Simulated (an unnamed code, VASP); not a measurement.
**MoSe2 in two plane-wave programs**

One calculation is typed for both programs; each brings its own data sets. How far apart do they land? The structure shown is the start of the unnamed-code relaxation below; VASP solves that cell, so the two are compared at the walk's first step.

Calculated with the unnamed code; plane waves, with VASP 6.6.1 beside it; PBE with D3(BJ).

### Step 1. The starting structure

Symmetry: P6_3/mmc, No. 194, hexagonal system. The conventional cell has a = 3.212 Å, b = 3.212 Å, c = 12.193 Å, α = 90.00°, β = 90.00°, γ = 120.00°. Se has 3 Mo at 2.49 Å nearest. Mo has 6 Se at 2.49 Å nearest. Farther neighbours and most contacts between anions are not listed.

### Step 2. The unnamed code: relaxation, PBE with D3(BJ)

The unnamed code runs on its PAW soft_1 files.

The two programs are compared at the cell with which this relaxation starts, whose forces are those of its first step.

input.yaml

```yaml
crystal:
  lattice:
    - [3.2116956574, 0.0, 0.0]
    - [-1.6058478287, 2.7814100285, 0.0]
    - [0.0, 0.0, 12.1927510804]
  atoms:
    - { symbol: Se, position: [0.3333333333, 0.6666666667, 0.6133492577] }
    - { symbol: Se, position: [0.6666666667, 0.3333333333, 0.1133492577] }
    - { symbol: Se, position: [0.3333333333, 0.6666666667, 0.8866507423] }
    - { symbol: Se, position: [0.6666666667, 0.3333333333, 0.3866507423] }
    - { symbol: Mo, position: [0.3333333333, 0.6666666667, 0.25] }
    - { symbol: Mo, position: [0.6666666667, 0.3333333333, 0.75] }
kpoints:
  mp_grid: { grid: [12, 12, 3] }
hamiltonian:
  xc: pbe
  dispersion: d3bj
  pseudopotentials: { kind: paw, paw: { folder: soft_1 } }
scf:
  occupations: { method: gaussian, width: 0.02 }
output:
  forces: true
  stress: true
  eigenvalues: true
relax:
  adjacent_minimum: "off"
  f_tol: 0.001
  max_steps: 60
  cell: { stress_tol: 0.01, fix: [volume] }
```

Run with:

```console
> dft run input.yaml --threads 4 --pin off --max-ram 16384MiB --backend cpu --events-out ev --progress --plain --runs-dir out
```

Numbers of over 12 decimals in the logs are rounded to 6 here.

Output:

```text
Engine: dft, x86_64-unknown-linux-gnu
Pseudopotentials: kind: paw
Pseudopotential: Se, paw, valence charge 16, recommended cutoff 420 eV (normal), soft_1/Se.paw
Pseudopotential: Mo, paw, valence charge 14, recommended cutoff 420 eV (normal), soft_1/Mo.paw
Functional definition: PBE
  parameter kappa = 0.804
  parameter beta = 0.066725
  exchange = pbe_x(kappa = kappa, mu = beta*pi^2/3)
  correlation = pbe_c(beta = beta)
Crystal: 6 atoms, lattice volume = 108.918 Å³
Basis set: ecut = 420 eV, 2153 PW (Γ), exchange–correlation on 48×48×180 points (8 copies of the dense FFT grid, shifted against one another)
Bands: 56, of which v1, the nominal top of the filled ones, is band 46 counted from 1 (45 counted from 0)
Symmetry: 24 space group operations
Space group: P63/mmc (ITA 194), of the structure as read, at distance tolerance 4.8e-5 Å
k-points: 38 of 432
Non-local potential: Se, projectors of the file, l = 0: 2, l = 1: 2, l = 2: 3, l = 3: 1
Non-local potential: Mo, projectors of the file, l = 0: 3, l = 1: 2, l = 2: 2, l = 3: 1
PAW form: soft (Blöchl's): semilocal exchange-correlation on the pseudo side does not see the compensation charge
PAW one-centre angular grid: Se, 590 points (default); XC on 64 Gauss nodes
PAW one-centre angular grid: Mo, 590 points (default); XC on 64 Gauss nodes
Initial density: superposition of atomic densities (chi_scale 0.1, normalization cell, long waves kept (reshape's long-wave potential 0.06 eV rms))
Initial wavefunctions: pseudopotential atomic-orbital guess
Functional: x = pbe(κ = 0.804, μ = 0.219515), c = pbe(β = 0.066725)
SCF iter   1: F=—  HF=-31796.670208 eV  |F-HF|=—  |Δ(HF+E_count)|=         —  Δρ=4.47e-2  dr2=6.66e0  ethr=3.10e-3  ⟨swp⟩=6.3  Hψ=7567  notcnv=0  defer=2
preconditioner: auto → Resta (q_TF=auto, 2.653 Å⁻¹)  ε∞=6.6  [insulator: Δε(μ)=0.401 eV  Ē_g=9.041 eV  σ=0.020 eV  W_gap=1.00  n_scr=40 (ndim 8)  ℏωp=21.3 eV  f_vac=0.002  D(μ)=0.00/eV (n_scr^D=0)  ε∞_Penn≈6.6]
SCF iter   2: F=—  HF=-31795.600976 eV  |F-HF|=—  |Δ(HF+E_count)|=    1.07e0  Δρ=2.61e-2  dr2=2.11e0  ethr=3.10e-3  ⟨swp⟩=2.0  Hψ=2920  notcnv=0  defer=81
SCF iter   3: F=—  HF=-31795.122116 eV  |F-HF|=—  |Δ(HF+E_count)|=   4.79e-1  Δρ=4.53e-3  dr2=2.36e-2  ethr=2.30e-3  ⟨swp⟩=2.8  Hψ=2956  notcnv=0  defer=81
SCF iter   4: F=—  HF=-31795.122391 eV  |F-HF|=—  |Δ(HF+E_count)|=   2.75e-4  Δρ=1.21e-3  dr2=2.83e-3  ethr=2.56e-5  ⟨swp⟩=2.3  Hψ=3574  notcnv=0  defer=80
SCF iter   5: F=—  HF=-31795.122572 eV  |F-HF|=—  |Δ(HF+E_count)|=   1.81e-4  Δρ=4.29e-4  dr2=1.96e-4  ethr=3.07e-6  ⟨swp⟩=2.0  Hψ=4020  notcnv=0  defer=80
SCF iter   6: F=—  HF=-31795.122606 eV  |F-HF|=—  |Δ(HF+E_count)|=   3.36e-5  Δρ=1.80e-4  dr2=5.39e-5  ethr=2.13e-7  ⟨swp⟩=2.0  Hψ=3720  notcnv=0  defer=80
SCF iter   7: F=—  HF=-31795.122632 eV  |F-HF|=—  |Δ(HF+E_count)|=   2.60e-5  Δρ=7.10e-5  dr2=4.69e-6  ethr=5.86e-8  ⟨swp⟩=2.0  Hψ=3725  notcnv=0  defer=80
SCF iter   8: F=—  HF=-31795.122639 eV  |F-HF|=—  |Δ(HF+E_count)|=   7.84e-6  Δρ=1.72e-5  dr2=2.17e-7  ethr=5.10e-9  ⟨swp⟩=2.0  Hψ=2730  notcnv=0  defer=80
SCF iter   9: F=-31795.122640 eV  HF=-31795.122640 eV  |F-HF|=5.76e-9  |Δ(HF+E_count)|=   3.27e-7  Δρ=4.63e-6  dr2=1.38e-8  ethr=1.09e-10  ⟨swp⟩=11.0  Hψ=9261  notcnv=0
SCF 1 converged in 9 iterations: F = -31795.122640 eV  dr2 = 1.38e-8
  greatest PAW one-centre occupation: 1.000 electrons in one spin orbital (limit 2), on the Se atom at site 3 (counted from 0), in its partial waves of l = 2
relax step   1: F+E_penalty+E_count = -31795.12263976 eV  Δ(F+E_penalty+E_count) = +0.000e0 eV  max|allowed force component| = 3.292e-1 eV/Å  Δτ_max = 0.0000 Å  P = +7.437 GPa  Ω = 108.918 Å³  fix = [volume]  reactions: volume +7.437 GPa  (9 SCF iters, dr2 threshold 1.00e-7 eV, accepted)
[...]
relax step   5: F+E_penalty+E_count = -31795.13449440 eV  Δ(F+E_penalty+E_count) = -5.982e-4 eV  max|allowed force component| = 2.336e-4 eV/Å  Δτ_max = 0.0001 Å  P = +5.820 GPa  Ω = 108.918 Å³  energy of the carried Pulay correction = +1.397e-17 eV  fix = [volume]  reactions: volume +5.820 GPa  (10 SCF iters, accepted)
[...]
relax step   6: F+E_penalty+E_count = -31795.13448896 eV  Δ(F+E_penalty+E_count) = +5.441e-6 eV  max|allowed force component| = 2.270e-4 eV/Å  Δτ_max = 0.0000 Å  P = +5.820 GPa  Ω = 108.918 Å³  fix = [volume]  reactions: volume +5.820 GPa  stress off target by 4.16e-3 GPa on what of the cell is left free  SCF on the basis re-selected at this cell (its energy is not comparable with the rows above)  (6 SCF iters)
basis re-selected at this cell: Δ(F+E_penalty+E_count) = +5.441e-6 eV, ΔP = -0.001 GPa vs the last step (what re-selecting the basis moved, of the pressure what is left beyond the Pulay correction that the steps carried, after the strain that the cell walked since its last selection, with what the two solves' SCF thresholds leave and, on support functions, any second-order correction that the steps lacked; it is no m [...]
SCF converged after 6 iterations
Free energy (F): -31795.134489 eV
Harris-Foulkes:  -31795.134489 eV  (|F-HF|=7.28e-12)
Internal energy: -31795.134489 eV  (E = F + TS)
E sigma→0 (E₀):  -31795.134489 eV
Fermi energy:    14.432967 eV
--- Per-component energies (eV) ---
  E_band       = -1490.265978
  E_kinetic    = 1297.647172
  E_local      = -11385.892774  (includes V_loc(G=0)·N_el)
  E_nonlocal   = -1119.879200
  E_hartree    = 5798.489129
  E_xc         = -698.270025
  E_vxc        = -808.397398  (∫ρ·V_xc dr)
  E_paw        = -14943.561004  (= ΣΔE_a)
  E_vpaw       = -1070.720721  (= ΣTr[D̂ρ^β])
  E_aug_tail   = -0.001391  (compensation charges beyond the density's cutoff)
  E_ewald      = -10740.533072
  E_disp       = -3.133324  (pairwise vdW)
  E_smearing   = -0.000000  (= −TS)
  E_closure    = 0.000000  (closes the sum)
  Σ components = -31795.134489   (vs F -31795.134489, Δ=0.00e0)
--- Forces (eV/Å), atoms counted from 1 ---
  atom   1  Se    -0.00000000    -0.00000000     0.00022699
  atom   2  Se    -0.00000000     0.00000000     0.00022699
  atom   3  Se    -0.00000000    -0.00000000    -0.00022699
  atom   4  Se    -0.00000000     0.00000000    -0.00022699
  atom   5  Mo    -0.00000000    -0.00000000    -0.00000000
  atom   6  Mo     0.00000000     0.00000000     0.00000000
  max |Σ_I F_I| component: 4.63e-18 eV/Å
--- Stress (GPa, compression-positive) ---
        5.821716       0.000000      -0.000000
        0.000000       5.821716      -0.000000
       -0.000000      -0.000000       5.815471
  P = ⅓ Tr σ = 5.8196 GPa (58.196 kbar)
--- Band table (eV; the first three rows and the last of 38) ---
  k-point 0: bands = [... 42 lower, 12.6496, 12.6496, 13.8104, 14.1890, 16.5932, 16.5932, 16.6533, 16.6533, ... 6 higher]
  k-point 1: bands = [... 42 lower, 12.6207, 12.6207, 13.9931, 14.1484, 16.5918, 16.5918, 16.6084, 16.6084, ... 6 higher]
  k-point 2: bands = [... 42 lower, 12.6212, 12.6647, 13.8208, 13.9428, 16.4334, 16.4464, 16.4645, 16.4709, ... 6 higher]
  k-point 37: bands = [... 42 lower, 11.4701, 11.4701, 13.4660, 13.6512, 15.3890, 15.3890, 15.6053, 16.4127, ... 6 higher]
--- Relaxed structure (5 steps of the walk, 3 accepted, 1 SCFs on fresh bases) ---
  F+E_penalty+E_count = -31795.13448896 eV   max|allowed force component| = 2.270e-4 eV/Å   (the final SCF, on the basis selected at the relaxed cell)
  cell:  # Å, volume = 108.9184 Å³
    - [3.217199, 0, 0.0]
    - [-1.608599, 2.786176, 0.0]
    - [0.0, 0.0, 12.151075]
  atoms:
    - { symbol: Se, position: [0.333333, 0.666667, 0.611758] }
    - { symbol: Se, position: [0.666667, 0.333333, 0.111758] }
    - { symbol: Se, position: [0.333333, 0.666667, 0.888242] }
    - { symbol: Se, position: [0.666667, 0.333333, 0.388242] }
    - { symbol: Mo, position: [0.333333, 0.666667, 0.250000] }
    - { symbol: Mo, position: [0.666667, 0.333333, 0.750000] }
```

Wall time 17 s (4 threads of Intel Xeon Platinum 8488C (Sapphire Rapids), shared host); peak memory 0.63 GiB.

In the SCF lines HF is the Harris–Foulkes energy and dr2 the Hartree energy of the density residual, in eV; the loop may stop once dr2 is under the threshold and the program's other checks hold. Hψ counts applications of the Hamiltonian.

### Step 3. VASP: single point, PBE with D3(BJ), start cell, pair 1

The same cell, functional, mesh and smearing now go to VASP, with its own data sets.

Lines of VASP's logs that name or quote its potential files are left out.

INCAR

```
SYSTEM = MoSe2
PREC = Accurate
ENCUT = 400
EDIFF = 1E-06
NELM = 120
ISMEAR = 0
SIGMA = 0.02
LREAL = .FALSE.
ALGO = Normal
GGA = PE
IVDW = 12
NBANDS = 32
LASPH = .TRUE.
LORBIT = 11
LWAVE = .FALSE.
LCHARG = .FALSE.
ISIF = 2
GGA_COMPAT = .FALSE.
EFERMI = MIDGAP
KPAR = 2
```

POSCAR

```
MoSe2
1.0
    3.2116960000      0.0000000000      0.0000000000
   -1.6058480000      2.7814100000      0.0000000000
    0.0000000000      0.0000000000     12.1927510000
Se Mo
4 2
Direct
    0.3333332734      0.6666665468      0.6133492761
    0.6666667266      0.3333334532      0.1133492351
    0.3333332734      0.6666665468      0.8866507649
    0.6666667266      0.3333334532      0.3866507239
    0.3333332734      0.6666665468      0.2500000205
    0.6666667266      0.3333334532      0.7499999795
```

KPOINTS

```
Automatic mesh
0
Gamma
12 12 3
0 0 0
```

The projector-augmented-wave data sets are Se and Mo_sv (PBE family, release 64).

Run with:

```console
> mpirun -np 2 vasp_std
```

Output:

```text
[banner, memory and clock lines left out]
running    2 mpi-ranks, on    1 nodes
 distrk:  each k-point on    1 cores,    2 groups
 distr:  one band on    1 cores,    1 groups

 POSCAR found type information on POSCAR SeMo
 POSCAR found :  2 types and       6 ions
 LDA part: xc-table for (Slater+PW92), standard interpolation
 POSCAR, INCAR and KPOINTS ok, starting setup
 FFT: planning ... GRIDC
 FFT: planning ... GRID_SOFT
 FFT: planning ... GRID
 WAVECAR not read
 entering main loop
       N       E                     dE             d eps       ncg     rms          rms(c)
DAV:   1     0.381905504684E+03    0.38191E+03   -0.25636E+04  2776   0.125E+03
DAV:   2    -0.208429953161E+02   -0.40275E+03   -0.39081E+03  2976   0.347E+02
DAV:   3    -0.407408675339E+02   -0.19898E+02   -0.19663E+02  3032   0.676E+01
DAV:   4    -0.411053814936E+02   -0.36451E+00   -0.36333E+00  2936   0.897E+00
DAV:   5    -0.411142789503E+02   -0.88975E-02   -0.88923E-02  3080   0.115E+00    0.278E+01
DAV:   6    -0.399345995932E+02    0.11797E+01   -0.10887E+01  2640   0.182E+01    0.820E+00
DAV:   7    -0.397229368562E+02    0.21166E+00   -0.73187E+00  2640   0.127E+01    0.713E+00
DAV:   8    -0.393702335887E+02    0.35270E+00   -0.13784E+00  2952   0.625E+00    0.186E+00
DAV:   9    -0.393772182254E+02   -0.69846E-02   -0.11802E-01  2992   0.166E+00    0.106E+00
DAV:  10    -0.393724052707E+02    0.48130E-02   -0.26340E-02  2912   0.967E-01    0.127E-01
DAV:  11    -0.393725925083E+02   -0.18724E-03   -0.99076E-04  2984   0.162E-01    0.445E-02
DAV:  12    -0.393725832359E+02    0.92724E-05   -0.16652E-04  3024   0.753E-02    0.190E-02
DAV:  13    -0.393725953970E+02   -0.12161E-04   -0.26594E-05  2872   0.263E-02    0.140E-02
DAV:  14    -0.393725953735E+02    0.23513E-07   -0.79386E-06  2744   0.145E-02
   1 F= -.42504598E+02 E0= -.42504598E+02  d E =-.117624E-78
```

From OUTCAR (step 3):

```text
ion  position               nearest neighbor table
   1  0.333  0.667  0.613-   6 2.49   6 2.49   6 2.49
   2  0.667  0.333  0.113-   5 2.49   5 2.49   5 2.49
   3  0.333  0.667  0.887-   6 2.49   6 2.49   6 2.49
   4  0.667  0.333  0.387-   5 2.49   5 2.49   5 2.49
   5  0.333  0.667  0.250-   4 2.49   4 2.49   4 2.49   2 2.49   2 2.49   2 2.49
   6  0.667  0.333  0.750-   1 2.49   1 2.49   1 2.49   3 2.49   3 2.49   3 2.49

  LATTYP: Found a hexagonal cell.
 ALAT       =     3.2116960000
 C/A-ratio  =     3.7963589954

 Subroutine GETGRP returns: Found 24 space group operations
 (whereof 12 operations were pure point group operations)

The static configuration has the point symmetry D_3d.
 The point group associated with its full space group is D_6h.

 Found     38 irreducible k-points:

   k-points           NKPTS =     38   k-points in BZ     NKDIM =     38   number of bands    NBANDS=     32

   dimension x,y,z NGX =    24 NGY =   24 NGZ =   80
   dimension x,y,z NGXF=    48 NGYF=   48 NGZF=  160

   ENCUT  =  400.0 eV  29.40 Ry    5.42 a.u.   5.24  5.24 19.88*2*pi/ulx,y,z

   NELECT =      52.0000    total number of electrons

 k-points in reciprocal lattice and weights: Automatic mesh
   0.00000000  0.00000000  0.00000000       0.002
   0.08333333  0.00000000  0.00000000       0.014
   0.16666667  0.00000000  0.00000000       0.014
   0.25000000  0.00000000  0.00000000       0.014
   0.33333333  0.00000000  0.00000000       0.014
   0.41666667  0.00000000  0.00000000       0.014
   0.50000000  0.00000000  0.00000000       0.007
   0.08333333  0.08333333  0.00000000       0.014
   0.16666667  0.08333333  0.00000000       0.028
[...]
0.33333333  0.25000000  0.33333333       0.056
   0.33333333  0.33333333  0.33333333       0.009

 average (electrostatic) potential at core
       1 -50.8396       2 -50.8395       3 -50.8395       4 -50.8395       5 -74.0889
       6 -74.0889

 E-fermi :   8.1756

 k-point     1 :       0.0000    0.0000    0.0000
  band No.  band energies     occupation
    ...
     22       6.3113      2.00000
     23       6.3113      2.00000
     24       6.3487      2.00000
     25       7.4566      2.00000
     26       7.9124      2.00000
     27      10.3569      0.00000
     28      10.3570      0.00000
     29      10.4600      0.00000
     30      10.4600      0.00000
     31      10.4994      0.00000
    ...

 k-point     2 :       0.0833    0.0000    0.0000
  band No.  band energies     occupation
    ...
     22       6.1429      2.00000
     23       6.2918      2.00000
     24       6.3888      2.00000
     25       7.5029      2.00000
     26       7.6762      2.00000
     27      10.1787      0.00000
     28      10.2136      0.00000
     29      10.2315      0.00000
     30      10.2681      0.00000
     31      10.4069      0.00000
    ...

 k-point     3 :       0.1667    0.0000    0.0000
  band No.  band energies     occupation
    ...
     22       5.7434      2.00000
     23       6.0764      2.00000
     24       6.4441      2.00000
     25       7.0346      2.00000
     26       7.1164      2.00000
     27       9.4485      0.00000
     28       9.8324      0.00000
     29       9.8608      0.00000
     30      10.0637      0.00000
     31      10.3442      0.00000
    ...

 Edisp (eV)   -3.13200

  Total       4.88794     4.88794     5.47111     0.00000     0.00000     0.00000
  in kB      71.90106    71.90104    80.47939     0.00000     0.00000     0.00000
  external pressure =       74.76 kB  Pullay stress =        0.00 kB

  energy-cutoff  :      400.00
  volume of cell :      108.92
      direct lattice vectors                 reciprocal lattice vectors
     3.211696000  0.000000000  0.000000000     0.311361972  0.179764939  0.000000000
    -1.605848000  2.781410000  0.000000000     0.000000000  0.359529879  0.000000000
     0.000000000  0.000000000 12.192751000     0.000000000  0.000000000  0.082015945

 POSITION                                       TOTAL-FORCE (eV/Angst)
 -----------------------------------------------------------------------------------
      0.00000      1.85427      7.47841        -0.000000      0.000000     -0.375144
      1.60585      0.92714      1.38204        -0.000000     -0.000000     -0.375144
      0.00000      1.85427     10.81071        -0.000000      0.000000      0.375144
      1.60585      0.92714      4.71434         0.000000     -0.000000      0.375144
      0.00000      1.85427      3.04819        -0.000000      0.000000     -0.000000
      1.60585      0.92714      9.14456         0.000000     -0.000000      0.000000
 -----------------------------------------------------------------------------------
    total drift:                                0.000000     -0.000702      0.001146

  FREE ENERGIE OF THE ION-ELECTRON SYSTEM (eV)
  ---------------------------------------------------
  free  energy   TOTEN  =       -42.5045975627 eV

  energy  without entropy=      -42.5045975627  energy(sigma->0) =      -42.50459756

 total charge
# of ion       s       p       d       tot
------------------------------------------
    1        1.484   2.353   0.076   3.913
    2        1.484   2.353   0.076   3.913
    3        1.484   2.353   0.076   3.913
    4        1.484   2.353   0.076   3.913
    5        2.286   6.207   4.032  12.525
    6        2.286   6.207   4.032  12.525
--------------------------------------------------
tot         10.507  21.826   8.369  40.702

[... 3 further parts left out ...]
```

The run ends at a pressure of 7.48 GPa, with forces up to 0.38 eV/Å.

### Step 4. Side by side

Known differences besides the potentials themselves: the data sets hold 92 valence electrons in the unnamed code (on its PAW soft_1 files) and 52 in VASP; the cutoff is 420 eV in the unnamed code and 400 eV in VASP. Total energies have different zeros and are not compared.

Forces (eV/Å; atoms numbered as in POSCAR):

| atom | unnamed code x, y, z | VASP x, y, z |
| --- | --- | --- |
| Se1 | 0.000, 0.000, -0.329 | 0.000, 0.000, -0.375 |
| Se2 | 0.000, 0.000, -0.329 | 0.000, 0.000, -0.375 |
| Se3 | 0.000, 0.000, 0.329 | 0.000, 0.000, 0.375 |
| Se4 | 0.000, 0.000, 0.329 | 0.000, 0.000, 0.375 |
| Mo5 | 0.000, 0.000, 0.000 | 0.000, 0.000, 0.000 |
| Mo6 | 0.000, 0.000, 0.000 | 0.000, 0.000, 0.000 |

The forces differ by 22 meV/Å r.m.s., which is 12.2 % of the r.m.s. force of 0.177 eV/Å (both taken over all components).

### Step 5. Further runs

Further runs change the set-up of one program: the unnamed code's method, potentials or start, or VASP's data sets, cutoff or form of LDA. The table gives that difference for each run.

| run | r.m.s. force difference (meV/Å) |
| --- | --- |
| as above | 22 |
| VASP with the data sets Se_sv_GW and Mo and a cutoff of 620 eV | 3.7 |

### Step 6. The unnamed code: relaxation, PBE with D3(BJ)

The two programs are compared at the cell with which this relaxation starts, whose forces are those of its first step. The cell compared in this pair holds 111.29 Å³, against 108.92 Å³ for the pair before.

The structure compared here is the start of the unnamed-code relaxation; VASP solves that cell, so the two are compared at the walk's first step.

input.yaml, the sections that differ from step 2:

```yaml
crystal:
  lattice:
    - [3.228062054, 0.0, 0.0]
    - [-1.614031027, 2.7955837438, 0.0]
    - [0.0, 0.0, 12.331807974]
  atoms:
    - { symbol: Se, position: [0.3333333333, 0.6666666667, 0.6149982126] }
    - { symbol: Se, position: [0.6666666667, 0.3333333333, 0.1149982126] }
    - { symbol: Se, position: [0.3333333333, 0.6666666667, 0.8850017874] }
    - { symbol: Se, position: [0.6666666667, 0.3333333333, 0.3850017874] }
    - { symbol: Mo, position: [0.3333333333, 0.6666666667, 0.25] }
    - { symbol: Mo, position: [0.6666666667, 0.3333333333, 0.75] }
# kpoints, hamiltonian, scf, output, relax: as in step 2
```

Run with:

```console
> dft run input.yaml --threads 4 --pin off --max-ram 16384MiB --backend cpu --events-out ev --progress --plain --runs-dir out
```

Output:

```text
[...]
Crystal: 6 atoms, lattice volume = 111.286 Å³
Basis set: ecut = 420 eV, 2225 PW (Γ), exchange–correlation on 48×48×180 points (8 copies of the dense FFT grid, shifted against one another)
Bands: 56, of which v1, the nominal top of the filled ones, is band 46 counted from 1 (45 counted from 0)
Symmetry: 24 space group operations
[...]
k-points: 38 of 432
[...]
cell:  # Å, volume = 111.2862 Å³
    - [3.234802, 0.0, 0.0]
    - [-1.617401, 2.801421, 0.0]
    - [0.0, 0.0, 12.280472]
  atoms:
    - { symbol: Se, position: [0.333333, 0.666667, 0.613349] }
    - { symbol: Se, position: [0.666667, 0.333333, 0.113349] }
    - { symbol: Se, position: [0.333333, 0.666667, 0.886651] }
    - { symbol: Se, position: [0.666667, 0.333333, 0.386651] }
    - { symbol: Mo, position: [0.333333, 0.666667, 0.250000] }
    - { symbol: Mo, position: [0.666667, 0.333333, 0.75] }
[key lines of the parts left out:]
SCF converged after 6 iterations
Free energy (F): -31795.206246 eV
Fermi energy:    14.024331 eV
P = ⅓ Tr σ = 3.9440 GPa (39.440 kbar)
```

Run time: 18 s. Hardware: 4 threads of Intel Xeon Platinum 8488C (Sapphire Rapids), shared host; peak memory 0.63 GiB.

(Part 1 of 2 ends here.)

[Lines on the potential files, build, host, timing and source positions are cut from VASP's logs without a mark.]

[Logs are printed without paths, hosts, clocks, repeated set-up lines and the standing remarks that a program may print on its own settings, such as how far it seeks lower states.]

[Hosts, paths, dates, database ids (printed as entryN), source tags and the programs' standing remarks are cut or masked in the printed files.]

[VASP runs that did not converge can be left out without a line of their own.]
